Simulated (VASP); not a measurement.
A run of VASP 6.6.1 is set up as follows.

Contents of INCAR:

```
PREC = Accurate
ENCUT = 600
EDIFF = 1E-6
ISMEAR = 0
SIGMA = 0.03
LREAL = False
LASPH = True
NELM = 80
ALGO = Normal
ISIF = 3
LWAVE = False
LCHARG = False
GGA = PS
IBRION = 2
NSW = 90
EDIFFG = -0.01
KPAR = 2
```

The input KPOINTS:

```
regular mesh
0
Gamma
  8 8 4
```

File POSCAR:

```
TiNCl
1.0
    3.2580000000      0.0000000000      0.0000000000
    0.0000000000      3.9370000000      0.0000000000
    0.0000000000      0.0000000000      7.8030000000
Ti N Cl
2 2 2
Direct
    0.0000000000      0.5000000000      0.1000000000
    0.5000000000      0.0000000000      0.9000000000
    0.5000000000      0.5000000000      0.9500000000
    0.0000000000      0.0000000000      0.0500000000
    0.5000000000      0.5000000000      0.3300000000
    0.0000000000      0.0000000000      0.6700000000
```

Potentials or basis: VASP PAW PBE potentials, release 64 (Ti_sv, N, Cl).

The run is started by

```console
$ cat potpaw_PBE.64/Ti_sv/POTCAR potpaw_PBE.64/N/POTCAR potpaw_PBE.64/Cl/POTCAR > POTCAR
$ mpirun -np 2 vasp_std > vasp.out
```

(1) Estimate the space group after relaxing (to 0.05 Å).

(2) Estimate the relaxed volume.

## Answers

(1) Pmmn (No. 59).

(2) 17.35 Å³/atom.

Caveat: the PAW data sets were made with another functional, which shifts forces and pressure a little; this functional lacks dispersion, which binds the layers, so the pressure and a relaxed spacing across them are unreliable.

Cost: the PBEsol cell relaxation behind this (6 atoms in its input) took 14 min of wall time on 2 MPI ranks of Intel Xeon 6975P-C (Granite Rapids). The host was shared with other jobs.
